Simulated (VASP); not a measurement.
Sr2CuCN2O2:

```
CELL_PARAMETERS angstrom
3.83745 0.00000 0.00000
0.00000 3.83745 0.00000
0.00000 0.00000 8.17845
ATOMIC_POSITIONS crystal
Sr 0.50000 0.50000 0.28762
Sr 0.50000 0.50000 0.71238
Cu 0.00000 0.00000 0.50000
O 0.50000 0.00000 0.50000
O 0.00000 0.50000 0.50000
N 0.00000 0.00000 0.15223
N 0.00000 0.00000 0.84777
C 0.00000 0.00000 0.00000
```

The cell comes from a database or a generator and needn't be the stable form of this composition.

```yaml
Program: VASP 6.6.1
Task: single point
Functional: PBE
Potentials_or_basis: VASP PAW PBE potentials, release 64 (Sr_sv, Cu, O, N, C)
Cutoff: 520 eV
k_mesh: 7 × 7 × 4
Occupations: fermi-dirac, width 0.05 eV
Spin: no spin polarisation
```

On this cell: pressure 0.5 GPa; largest force 0.028 eV/Å; band gap on the k mesh none (metal or under the smearing width).

The same run follows on a disturbed copy (atoms moved at random, drawn with an rms of 0.05 Å):

```
Sr Cu O N C
1.0
     3.83745    0.00000    0.00000
     0.00000    3.83745    0.00000
     0.00000    0.00000    8.17845
Sr Cu O N C
2 1 2 2 1
Direct
  0.49313 0.49450 0.28308
  0.49105 0.50554 0.70773
  0.99820 0.99821 0.50164
  0.49854 0.99526 0.50150
  0.00343 0.50555 0.50233
  0.99599 0.00415 0.14839
  0.99766 0.99823 0.85121
  0.00151 0.99855 0.00721
```

What changes?

The energy (extrapolated to zero smearing) moves by +52.6 meV/atom; pressure 4.0 GPa; largest force 10.181 eV/Å; band gap on the k mesh none (metal or under the smearing width).

Forces on the atoms (eV/Å):
```
Sr    0.066   0.044   0.403
Sr    0.125  -0.091   0.563
Cu   -0.015   0.438   0.011
O     0.006   0.175  -0.378
O    -0.168  -0.569  -0.392
N    -0.033   0.084   8.651
N     0.135  -0.067   1.322
C    -0.116  -0.014 -10.180
```

Stress tensor (GPa, compression positive):
```
 0.55  0.00 -0.14
 0.00  0.59  0.00
-0.14  0.00 10.75
```

Caveats: the standard files for N, O and F lose accuracy on very short bonds; an odd number of electrons without spin polarisation forces a metal; a magnetic or distorted state may lie lower; the run has no spin polarisation; semilocal functionals often make such compounds metallic where correlation or magnetic order opens a gap, which also shifts bond lengths.

Cost: of two timed runs behind this (PBE single point; inputs of 8 atoms), the shorter took 3.4 min of wall time and the longer 10 min, on one MPI rank of Intel Xeon Platinum 8259CL (Skylake/Cascade Lake). Launch command: `mpirun -np 1 vasp_std > vasp.out`. The hosts were shared, so the times are rough.
